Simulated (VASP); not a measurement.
# HfB2W with r2SCAN: from relaxation to properties

Aim: relax HfB2W, then compute properties on the relaxed cell. The steps: rough relaxation of the start cell, relaxing cell and atoms (r2SCAN), single point with fields (r2SCAN), band structure (r2SCAN), total and projected DOS (r2SCAN), electric field gradients (r2SCAN), optical spectrum (r2SCAN) and band structure (r2SCAN + SOC). The cell is invented: it takes the structure of COD entry 1511179, HfB (space group 225 there), with some of its atoms replaced by other elements, volume scaled by an estimate. It may not be a known or stable phase.

Program: VASP 6.6.1. Level of theory: r2SCAN; plane waves and PAW (W, Hf_pv, B), in the first sound run; inputs show where later runs differ. Results are calculated unless marked as measured.

This is a report of a sequence of runs, with most program output left out.

### 1. Set-up

Before any relaxation, the start is as follows. The structure is tetragonal, space group P4/mmm (No. 123). The conventional cell has a = 3.454 Å, b = 3.454 Å, c = 4.884 Å, α = 90.00°, β = 90.00°, γ = 90.00°. Nearest to W lie 6 B at 2.44 Å. Nearest to Hf lie 6 B at 2.44 Å. B has 4 W at 2.44 Å and 2 Hf at 2.44 Å nearest. B has 4 Hf at 2.44 Å and 2 W at 2.44 Å nearest. It derives from HfB. it takes the structure of COD entry 1511179, HfB (space group 225 there), with some of its atoms replaced by other elements, volume scaled by an estimate. Farther neighbours are not listed.

Coordinates:

```
W Hf B
1.0
     3.45365    0.00000    0.00000
     0.00000    3.45365    0.00000
     0.00000    0.00000    4.88420
W Hf B
1 1 2
Direct
  0.00000 0.00000 0.50000
  0.50000 0.50000 0.00000
  0.50000 0.50000 0.50000
  0.00000 0.00000 0.00000
```

### 2. Rough relaxation of the start cell

The start is only an estimate, so a cheap relaxation brings it near a minimum before any careful run. r2SCAN adds the kinetic-energy density, costs more than a GGA and is run with LASPH.

INCAR

```
SYSTEM = HfB2W
PREC = Normal
ENCUT = 420
EDIFF = 1E-05
NELM = 60
ISMEAR = -1
SIGMA = 0.05
LREAL = .FALSE.
ALGO = Normal
METAGGA = R2SCAN
LASPH = .TRUE.
NBANDS = 17
LORBIT = 11
LWAVE = .FALSE.
LCHARG = .FALSE.
KPAR = 2
IBRION = 2
NSW = 40
ISIF = 3
EDIFFG = -0.04
```

POSCAR

```
HfB2W
1.0
    3.4536470000      0.0000000000      0.0000000000
    0.0000000000      3.4536470000      0.0000000000
    0.0000000000      0.0000000000      4.8841950000
W Hf B
1 1 2
Direct
    0.0000000000      0.0000000000      0.5000000000
    0.5000000000      0.5000000000      0.0000000000
    0.5000000000      0.5000000000      0.5000000000
    0.0000000000      0.0000000000      0.0000000000
```

KPOINTS

```
Automatic mesh
0
Gamma
5 5 4
0 0 0
```

PAW data sets: W, Hf_pv and B (PBE family, release 64).

The run is started by

```console
$ mpirun -np 2 vasp_std
```

It took 1.8 min on 2 MPI ranks of AMD EPYC 7R43, shared host; peak memory 0.22 GiB; 2.9 min of CPU time.

The k-mesh is coarse for a metal. Harder data sets than Hf_pv exist (the GW ones), and pressures, volumes and forces can shift noticeably with them. This relaxation is a rough one on cheap settings, only to bring the start near its minimum. The PAW data sets were made with PBE, which is usual practice but a small mismatch for other functionals. After so large a change of volume the plane waves of the start cell no longer fit, so the final stress carries a basis-set error. The data set W keeps the semicore shell frozen, which is cheaper and a little less accurate. The run keeps the 16 symmetry operations of its start, so it cannot find a distortion of lower symmetry.

Step by step:

| step | energy less that of the first step (eV) | largest force (eV/Å) | pressure (GPa) | volume (Å³) |
| --- | --- | --- | --- | --- |
| 1 | 0.0000 | 0.0000 | -31.67 | 58.26 |
| 2 | 1.9145 | 0.0000 | 110.59 | 37.19 |
| 3 | -1.1513 | 0.0000 | -3.15 | 48.93 |
| 4 | -1.1571 | 0.0000 | -0.87 | 48.47 |
| 5 | -1.1576 | 0.0000 | 0.06 | 48.28 |

| conventional cell, symmetrised | before | after | change |
| --- | --- | --- | --- |
| a (Å) | 3.454 | 3.251 | -5.9 % |
| b (Å) | 3.454 | 3.251 | -5.9 % |
| c (Å) | 4.884 | 4.569 | -6.5 % |
| volume (Å³/atom) | 14.56 | 12.07 | -17.1 % |

The relaxed structure:

```xyz
4
Lattice="3.2507 0.0000 0.0000 0.0000 3.2507 0.0000 0.0000 0.0000 4.5691" Properties=species:S:1:pos:R:3 pbc="T T T"
W     0.0000    0.0000    2.2845
Hf    1.6254    1.6254    0.0000
B     1.6254    1.6254    2.2845
B     0.0000    0.0000    0.0000
```

This step gave:

```
electrons                       : 22
bands                           : 17
irreducible k-points            : 18
symmetry operations             : 16
free energy (TOTEN)             : -113.0989 eV
energy at zero smearing         : -113.0958 eV
Fermi energy                    : 6.504 eV
pressure                        : 0.06019 GPa
metallic                        : yes
SCF cycles over all ionic steps : 43
```

It ends with forces that vanish by symmetry and a pressure of 0.06 GPa.

### 3. Relaxing cell and atoms (r2SCAN)

Properties are meant for the cell that this level of theory prefers, so cell and atoms are relaxed first (ISIF = 3) until forces and stress are small; EDIFFG sets the threshold.

INCAR

```
SYSTEM = HfB2W
PREC = Accurate
ENCUT = 420
EDIFF = 1E-06
NELM = 100
ISMEAR = -1
SIGMA = 0.05
LREAL = .FALSE.
ALGO = Normal
METAGGA = R2SCAN
LASPH = .TRUE.
NBANDS = 17
LORBIT = 11
LWAVE = .FALSE.
LCHARG = .FALSE.
KPAR = 2
IBRION = 2
NSW = 60
ISIF = 3
EDIFFG = -0.01
```

POSCAR

```
HfB2W
1.0
    3.2507371552      0.0000000000      0.0000000000
    0.0000000000      3.2507371552      0.0000000000
    0.0000000000      0.0000000000      4.5690623803
W Hf B
1 1 2
Direct
    0.0000000000      0.0000000000      0.5000000000
    0.5000000000      0.5000000000      0.0000000000
    0.5000000000      0.5000000000      0.5000000000
    0.0000000000      0.0000000000      0.0000000000
```

KPOINTS

```
Automatic mesh
0
Gamma
8 8 6
0 0 0
```

The run is started by

```console
$ mpirun -np 2 vasp_std
```

Run time: 4.1 min. Hardware: 2 MPI ranks; peak memory 0.29 GiB.

Little changed from the start: no atom moved by 0.005 Å and no cell edge by 0.1 %.

This step gave:

```yaml
irreducible_k_points: 60
free_energy_toten: -113.0980 eV
energy_at_zero_smearing: -113.0954 eV
fermi_energy: 6.543 eV
pressure: -0.01818 GPa
scf_cycles_over_all_ionic_steps: 27
```

It ends with forces that vanish by symmetry and a pressure of -0.02 GPa.

### 4. Single point with fields (r2SCAN)

The relaxed cell gets a fresh self-consistent run, on a basis set for its own volume, to fix the density and to check the remaining stress.

INCAR: that of step 3 with these lines changed.

```diff
@@ -14,7 +14,5 @@
 LWAVE = .FALSE.
-LCHARG = .FALSE.
-KPAR = 2
-IBRION = 2
-NSW = 60
-ISIF = 3
-EDIFFG = -0.01
+LCHARG = .TRUE.
+ISIF = 2
+LELF = .TRUE.
+LVHAR = .TRUE.
```

POSCAR

```
HfB2W
1.0
    3.2514576010      0.0000000000      0.0000000000
    0.0000000000      3.2514576010      0.0000000000
    0.0000000000      0.0000000000      4.5725127342
W Hf B
1 1 2
Direct
    0.0000000000      0.0000000000      0.5000000000
    0.5000000000      0.5000000000      0.0000000000
    0.5000000000      0.5000000000      0.5000000000
    0.0000000000      0.0000000000      0.0000000000
```

KPOINTS is that of step 3.

The run is started by

```console
$ mpirun -np 2 vasp_std
```

It took 2.3 min on 2 MPI ranks; peak memory 0.25 GiB.

This step gave:

| Property | Result |
| --- | --- |
| SCF cycles | 15 |
| bands | 18 |
| pressure | -0.03069 GPa |

Valence electrons inside each PAW sphere by angular momentum. Sphere charges, by row:

| atom | s (e) | p (e) | d (e) | tot (e) |
| --- | --- | --- | --- | --- |
| W1 | 0.548 | 0.707 | 4.151 | 5.406 |
| Hf2 | 0.338 | 6.636 | 1.902 | 8.876 |
| B3 | 0.758 | 1.161 | 0 | 1.92 |
| B4 | 0.78 | 1.197 | 0 | 1.976 |

ELF in the ac plane at fractional y = 0.000, with atoms of W and B within 0.2 Å of it. It is the smooth field of the valence electrons, not physical close to the nuclei.

Ten even steps from '_' (0.00) to '@' (0.75):
```
__..==%%@@@@##++----++##@@@@%%==..
==++##@@@@@@##++----++##@@@@@@##++
%%%%@@@@@@%%**==----==**%%@@@@@@%%
@@@@@@@@@@##**==----==**##@@@@@@@@
%%%%%%####**++--------++**####%%%%
++++++++++====--------====++++++++
==--------------------------------
......::::::::--====--::::::::....
________....::--====--::....______
__________..::--====--::..________
__________..::--++++--::..________
__________..::--++++--::..________
__________..::--====--::..________
________....::--====--::....______
......::::::::--====--::::::::....
==--------------------------------
++++++++++====--------====++++++++
%%%%%%####**++--------++**####%%%%
@@@@@@@@@@##**==----==**##@@@@@@@@
%%%%@@@@@@%%**==----==**%%@@@@@@%%
==++##@@@@@@##++----++##@@@@@@##++
__..==%%@@@@##++----++##@@@@%%==..
____--%%@@@@##++----++##@@@@%%--__
```
Columns run along a (3.3 Å), rows up along c (4.6 Å). Atoms in or near the plane, at fractional coordinates: W at (0.00, 0.50), B at (0.00, 0.00).

Valence density in the ac plane at fractional y = 0.000, with atoms of W and B within 0.2 Å of it. It is the smooth field of the valence electrons, not physical close to the nuclei.

Ten even steps from '0' (0.15 e/Å³) to '9' (0.87 e/Å³):
```
45775321001235775
77764210000124677
77653210000123567
66532100000012356
54432100000012344
44321100000011234
55431100000011345
76532100000012356
76543110000113456
87643211111123467
98643211111123468
98643211111123468
87643211111123467
76543110000113456
76532100000012356
55431100000011345
44321100000011234
54432100000012344
66532100000012356
77653210000123567
77764210000124677
45775321001235775
14775321001235774
```
Columns run along a (3.3 Å), rows up along c (4.6 Å). Atoms in or near the plane, at fractional coordinates: W at (0.00, 0.50), B at (0.00, 0.00).

Electrostatic potential energy in the ac plane at fractional y = 0.000, with atoms of W and B within 0.2 Å of it. With pseudopotentials it is smooth inside the atoms' cores, unlike the true potential.

Values in eV, 19 rows by 14 columns, each cell a mean:
```
 -5 -20 -26 -11  -2   0   0   0   0   0  -3 -13 -27 -17
-27 -26 -16  -5  -1   1   1   1   1   1  -1  -6 -19 -27
-15 -11  -5  -1   1   2   2   1   2   1   1  -1  -6 -12
 -5  -4  -2   0   1   2   2   2   2   2   1   0  -2  -4
 -8  -7  -5  -2   0   2   2   2   2   1   0  -3  -5  -7
-16 -15 -12  -8  -3   0   2   2   2   0  -4  -8 -13 -15
-24 -22 -19 -14  -7  -2   1   2   1  -3  -9 -15 -19 -23
-30 -29 -25 -19 -11  -4   0   1  -1  -6 -13 -20 -25 -29
-31 -31 -28 -22 -14  -6  -1   0  -1  -7 -15 -23 -29 -31
-31 -31 -28 -22 -14  -6  -1   0  -1  -8 -15 -23 -29 -31
-30 -29 -25 -19 -12  -4   0   1  -1  -6 -13 -20 -26 -30
-25 -23 -20 -15  -8  -2   1   1   0  -3  -9 -15 -20 -24
-17 -16 -13  -9  -4   0   2   2   2  -1  -5  -9 -14 -16
-10  -9  -6  -3   0   1   2   2   2   1  -1  -4  -7  -9
 -5  -4  -2   0   1   2   2   2   2   2   1  -1  -3  -4
-12  -9  -4  -1   1   2   2   2   2   2   1  -1  -5 -10
-26 -24 -14  -4   0   1   1   1   1   1  -1  -5 -16 -25
-10 -22 -25 -10  -2   0   0   0   0   0  -3 -12 -27 -20
  2 -10 -27 -13  -3   0   0   0   0  -1  -4 -17 -27  -5
```
Columns run along a (3.3 Å; values clipped at the 3rd and 97th percentile), rows up along c (4.6 Å). Atoms in or near the plane, at fractional coordinates: W at (0.00, 0.50), B at (0.00, 0.00).

In this run the pressure is -0.03 GPa, small enough to go on.

### 5. Band structure (r2SCAN)

The mesh alone shows little of the dispersion and can miss band extrema, so KPOINTS_OPT adds a path through the symmetry points after the self-consistent cycle.

INCAR: that of step 4 with these lines changed.

```diff
@@ -11,8 +11,6 @@
 LASPH = .TRUE.
-NBANDS = 17
+NBANDS = 25
 LORBIT = 11
 LWAVE = .FALSE.
-LCHARG = .TRUE.
-ISIF = 2
-LELF = .TRUE.
-LVHAR = .TRUE.
+LCHARG = .FALSE.
+KPAR = 2
```

POSCAR is that of step 4.

KPOINTS is that of step 4.

KPOINTS_OPT

```
Line mode
16
Line-mode
Reciprocal
  0.00000000   0.00000000   0.00000000 GAMMA
  0.00000000   0.50000000   0.00000000 X

  0.00000000   0.50000000   0.00000000 X
  0.50000000   0.50000000   0.00000000 M

  0.50000000   0.50000000   0.00000000 M
  0.00000000   0.00000000   0.00000000 GAMMA

  0.00000000   0.00000000   0.00000000 GAMMA
  0.00000000   0.00000000   0.50000000 Z

  0.00000000   0.00000000   0.50000000 Z
  0.00000000   0.50000000   0.50000000 R

  0.00000000   0.50000000   0.50000000 R
  0.50000000   0.50000000   0.50000000 A

  0.50000000   0.50000000   0.50000000 A
  0.00000000   0.00000000   0.50000000 Z

  0.00000000   0.50000000   0.00000000 X
  0.00000000   0.50000000   0.50000000 R

  0.50000000   0.50000000   0.00000000 M
  0.50000000   0.50000000   0.50000000 A
```

The run is started by

```console
$ mpirun -np 2 vasp_std
```

Run time: 5.1 min. Hardware: 2 MPI ranks; peak memory 0.35 GiB.

Spin-orbit coupling is off here; with elements this heavy it splits and shifts levels by tenths of an eV or more.

This step gave:

| Item | Value |
| --- | --- |
| bands | 25 |
| pressure | -0.03254 GPa |

Electronic bands along the path, in eV, zero at the Fermi level; # counts the bands kept:

| point | #5 | #6 | #7 | #8 | #9 | #10 | #11 | #12 |
| --- | --- | --- | --- | --- | --- | --- | --- | --- |
| Γ | -0.55 | -0.55 | 0.29 | 0.39 | 0.90 | 0.90 | 1.38 | 3.10 |
| 0.53 of the way | -2.73 | -1.94 | -1.89 | -0.90 | -0.02 | 0.73 | 2.70 | 4.14 |
| X | -3.77 | -3.47 | -2.74 | -2.02 | 0.57 | 2.35 | 4.01 | 4.93 |
| 0.53 of the way | -3.37 | -3.03 | -1.39 | -0.88 | 0.55 | 2.07 | 2.57 | 4.42 |
| M | -3.03 | -3.03 | 0.81 | 1.14 | 1.14 | 1.33 | 2.18 | 2.81 |
| 0.53 of the way | -3.32 | -2.56 | -2.00 | -0.40 | -0.06 | 1.94 | 2.94 | 3.62 |
| Γ | -0.55 | -0.55 | 0.29 | 0.39 | 0.90 | 0.90 | 1.38 | 3.10 |
| 0.53 of the way | -1.48 | -0.78 | -0.78 | -0.18 | 0.36 | 0.41 | 0.41 | 3.97 |
| Z | -3.01 | -0.91 | -0.91 | -0.69 | 0.05 | 0.05 | 0.43 | 4.28 |
| 0.47 of the way | -3.60 | -2.79 | -2.13 | -1.91 | 0.62 | 1.87 | 2.68 | 3.77 |
| R | -4.10 | -3.98 | -2.94 | -2.71 | 2.29 | 2.55 | 3.42 | 5.41 |
| 0.47 of the way | -3.65 | -3.51 | -3.07 | -2.03 | 2.50 | 2.53 | 2.66 | 4.36 |
| A | -3.51 | -3.42 | -3.42 | -2.58 | 2.82 | 3.12 | 3.12 | 3.76 |
| 0.47 of the way | -3.61 | -3.58 | -3.02 | -2.09 | 2.04 | 2.23 | 3.04 | 4.42 |
| Z | -3.01 | -0.91 | -0.91 | -0.69 | 0.05 | 0.05 | 0.43 | 4.28 |
| jump to X | -3.77 | -3.47 | -2.74 | -2.02 | 0.57 | 2.35 | 4.01 | 4.93 |
| 0.47 of the way | -3.93 | -3.19 | -2.79 | -2.52 | 1.50 | 2.30 | 3.60 | 4.60 |
| R | -4.10 | -3.98 | -2.94 | -2.71 | 2.29 | 2.55 | 3.42 | 5.41 |
| jump to M | -3.03 | -3.03 | 0.81 | 1.14 | 1.14 | 1.33 | 2.18 | 2.81 |
| 0.47 of the way | -3.18 | -3.18 | -1.73 | -0.82 | 1.86 | 1.86 | 2.82 | 3.44 |
| A | -3.51 | -3.42 | -3.42 | -2.58 | 2.82 | 3.12 | 3.12 | 3.76 |

Of the projections kept (W, Hf, B), the largest for each band there; the rest of the weight can lie on other orbitals:

| point | #5 | #6 | #7 | #8 | #9 | #10 | #11 | #12 |
| --- | --- | --- | --- | --- | --- | --- | --- | --- |
| Γ | W 0.82 | W 0.82 | W 0.96 | Hf 0.75 | B 0.62 | B 0.62 | W 0.64 | B 0.85 |
| X | W 0.73 | W 0.66 | Hf 0.44 | Hf 0.58 | W 1.00 | W 0.95 | Hf 1.00 | B 0.44 |
| M | B 0.38 | B 0.38 | B 0.63 | B 0.59 | B 0.59 | B 0.58 | W 0.87 | W 1.00 |
| Γ | W 0.82 | W 0.82 | W 0.96 | Hf 0.75 | B 0.62 | B 0.62 | W 0.64 | B 0.85 |
| Z | W 1.00 | W 0.73 | W 0.73 | Hf 1.00 | B 0.46 | B 0.46 | W 1.00 | Hf 1.00 |
| R | W 0.69 | W 0.73 | Hf 0.41 | Hf 0.59 | W 0.93 | W 0.76 | W 0.68 | Hf 0.84 |

There is no gap at this level.

### 6. Total and projected DOS (r2SCAN)

Here the states are counted by energy and projected on the atoms. The mesh is finer than in the run before.

INCAR: that of step 5 with these lines changed.

```diff
@@ -5,3 +5,3 @@
 NELM = 100
-ISMEAR = -1
+ISMEAR = -5
 SIGMA = 0.05
@@ -16 +16,2 @@
 KPAR = 2
+NEDOS = 2001
```

POSCAR is that of step 5.

KPOINTS

```
Automatic mesh
0
Gamma
12 12 9
0 0 0
```

The run is started by

```console
$ mpirun -np 2 vasp_std
```

It took 5.5 min on 2 MPI ranks; peak memory 0.44 GiB.

With tetrahedra the forces and stress of a metal are not exact derivatives of the energy.

Numbers from this step:

```
SCF cycles             : 14
irreducible k-points   : 140
free energy (TOTEN)    : -113.0920 eV
Fermi energy           : 6.604 eV
pressure               : 0.08664 GPa
DOS at the Fermi level : 0.7614 states/eV/cell
```

The density of states has structure finer than the step of the table below, so its rows give means over 1 eV, whole bins alone (the curve runs from -12.0 to 4.44 eV). Peaks (eV: height): total -7.8: 1.97, -3.6: 7.18, 2.1: 2.84, 2.8: 3.13; W d -3.6: 2.55, 2.2: 1.67, 2.4: 1.42, 2.8: 1.84; B p -3.6: 1.25, -2.4: 0.668, 2.8: 0.352, 3.7: 0.333; Hf d -3.6: 0.568, -2.1: 0.767, 2.4: 0.364, 2.8: 0.364; Hf p -7.5: 0.123, -3.5: 0.422, 1.3: 0.0984, 2.8: 0.0979.

States under -12.0 eV and over 4.4 eV are left out. The density of states by energy, zero at the Fermi level; means over each step; values in states/eV/cell:

| energy (eV) | total | W d | B p | Hf d | Hf p | W p | B s |
| --- | --- | --- | --- | --- | --- | --- | --- |
| -11 | 0.231 | 0.00161 | 0.00278 | 7.9e-4 | 0.00567 | 0.00486 | 0.0640 |
| -10 | 0.419 | 0.00918 | 0.00912 | 0.00418 | 0.0188 | 0.0160 | 0.117 |
| -9 | 0.949 | 0.109 | 0.0191 | 0.0412 | 0.0350 | 0.0471 | 0.300 |
| -8 | 1.67 | 0.267 | 0.0340 | 0.133 | 0.0915 | 0.0672 | 0.568 |
| -7 | 0.699 | 0.0789 | 0.0230 | 0.0618 | 0.0510 | 0.0404 | 0.231 |
| -6 | 0.667 | 0.142 | 0.0941 | 0.0471 | 0.0243 | 0.0324 | 0.0738 |
| -5 | 1.47 | 0.397 | 0.256 | 0.114 | 0.0559 | 0.0616 | 0.0724 |
| -4 | 2.91 | 1.06 | 0.523 | 0.209 | 0.137 | 0.199 | 0.0472 |
| -3 | 3.30 | 1.16 | 0.574 | 0.410 | 0.199 | 0.170 | 0.0282 |
| -2 | 2.37 | 0.531 | 0.543 | 0.616 | 0.0917 | 0.0432 | 0.0140 |
| -1 | 1.11 | 0.334 | 0.233 | 0.223 | 0.0568 | 0.0242 | 0.00480 |
| 0 | 0.829 | 0.278 | 0.142 | 0.156 | 0.0441 | 0.0297 | 0.00412 |
| 1 | 1.59 | 0.643 | 0.247 | 0.235 | 0.0833 | 0.0473 | 0.0166 |
| 2 | 2.22 | 1.20 | 0.234 | 0.311 | 0.0670 | 0.0279 | 0.0170 |
| 3 | 1.81 | 0.919 | 0.249 | 0.260 | 0.0579 | 0.0297 | 0.0206 |

The finer mesh and the other smearing move the Fermi level by +0.06 eV from the 8×8×6 run, one measure of the sampling error in the zero of the bands above. Of the states within 0.3 eV of the Fermi level, the largest shares in the PAW spheres are W d 32 %, Hf d 21 % and B p 17 %. The rest lies in smaller channels or between the spheres.

### 7. Electric field gradients (r2SCAN)

Field gradients probe how far the charge around each nucleus departs from cubic symmetry; LASPH keeps the non-spherical terms inside the spheres.

INCAR

```
SYSTEM = HfB2W
PREC = Accurate
ENCUT = 420
EDIFF = 1E-07
NELM = 100
ISMEAR = -1
SIGMA = 0.05
LREAL = .FALSE.
ALGO = Normal
METAGGA = R2SCAN
LASPH = .TRUE.
NBANDS = 17
LORBIT = 11
LWAVE = .FALSE.
LCHARG = .FALSE.
KPAR = 2
LEFG = .TRUE.
```

POSCAR is that of step 6.

KPOINTS

```
Automatic mesh
0
Gamma
8 8 6
0 0 0
```

The run is started by

```console
$ mpirun -np 2 vasp_std
```

The job ended after 1.9 min (2 MPI ranks; peak memory 0.29 GiB; 3.3 min of CPU time).

Numbers from this step:

- SCF cycles: 17
- bands: 17
- irreducible k-points: 60
- free energy (TOTEN): -113.0980 eV
- Fermi energy: 6.543 eV
- pressure: -0.02502 GPa

Electric field gradients, by row:

| atom | Vxx (V/Å²) | Vyy (V/Å²) | Vzz (V/Å²) | asymmetry |
| --- | --- | --- | --- | --- |
| W1 | 80.93 | 80.93 | -161.9 | 0 |
| Hf2 | -1.834 | -1.834 | 3.668 | 0 |
| B3 | 1.458 | 1.458 | -2.916 | 0 |
| B4 | 1.004 | 1.004 | -2.008 | 0 |

The largest gradient, -161.85 V/Å², sits on W1; the stable nuclei of W have no quadrupole moment in their ground state, so NMR and NQR don't see it.

(Part 1 of 2 ends here.)

[Lines on the potential files, build, host, timing and source positions are cut from VASP's logs without a mark.]

[Logs are printed without paths, hosts, clocks, repeated set-up lines and the standing remarks that a program may print on its own settings, such as how far it seeks lower states.]

[Hosts, paths, dates, database ids (printed as entryN), source tags and the programs' standing remarks are cut or masked in the printed files.]

[A measured line is paired with the nearest computed mode of its activity, which favours agreement.]

[In band tables of VASP the shares of atoms and orbitals are scaled to a sum of 1 inside the atoms' spheres.]
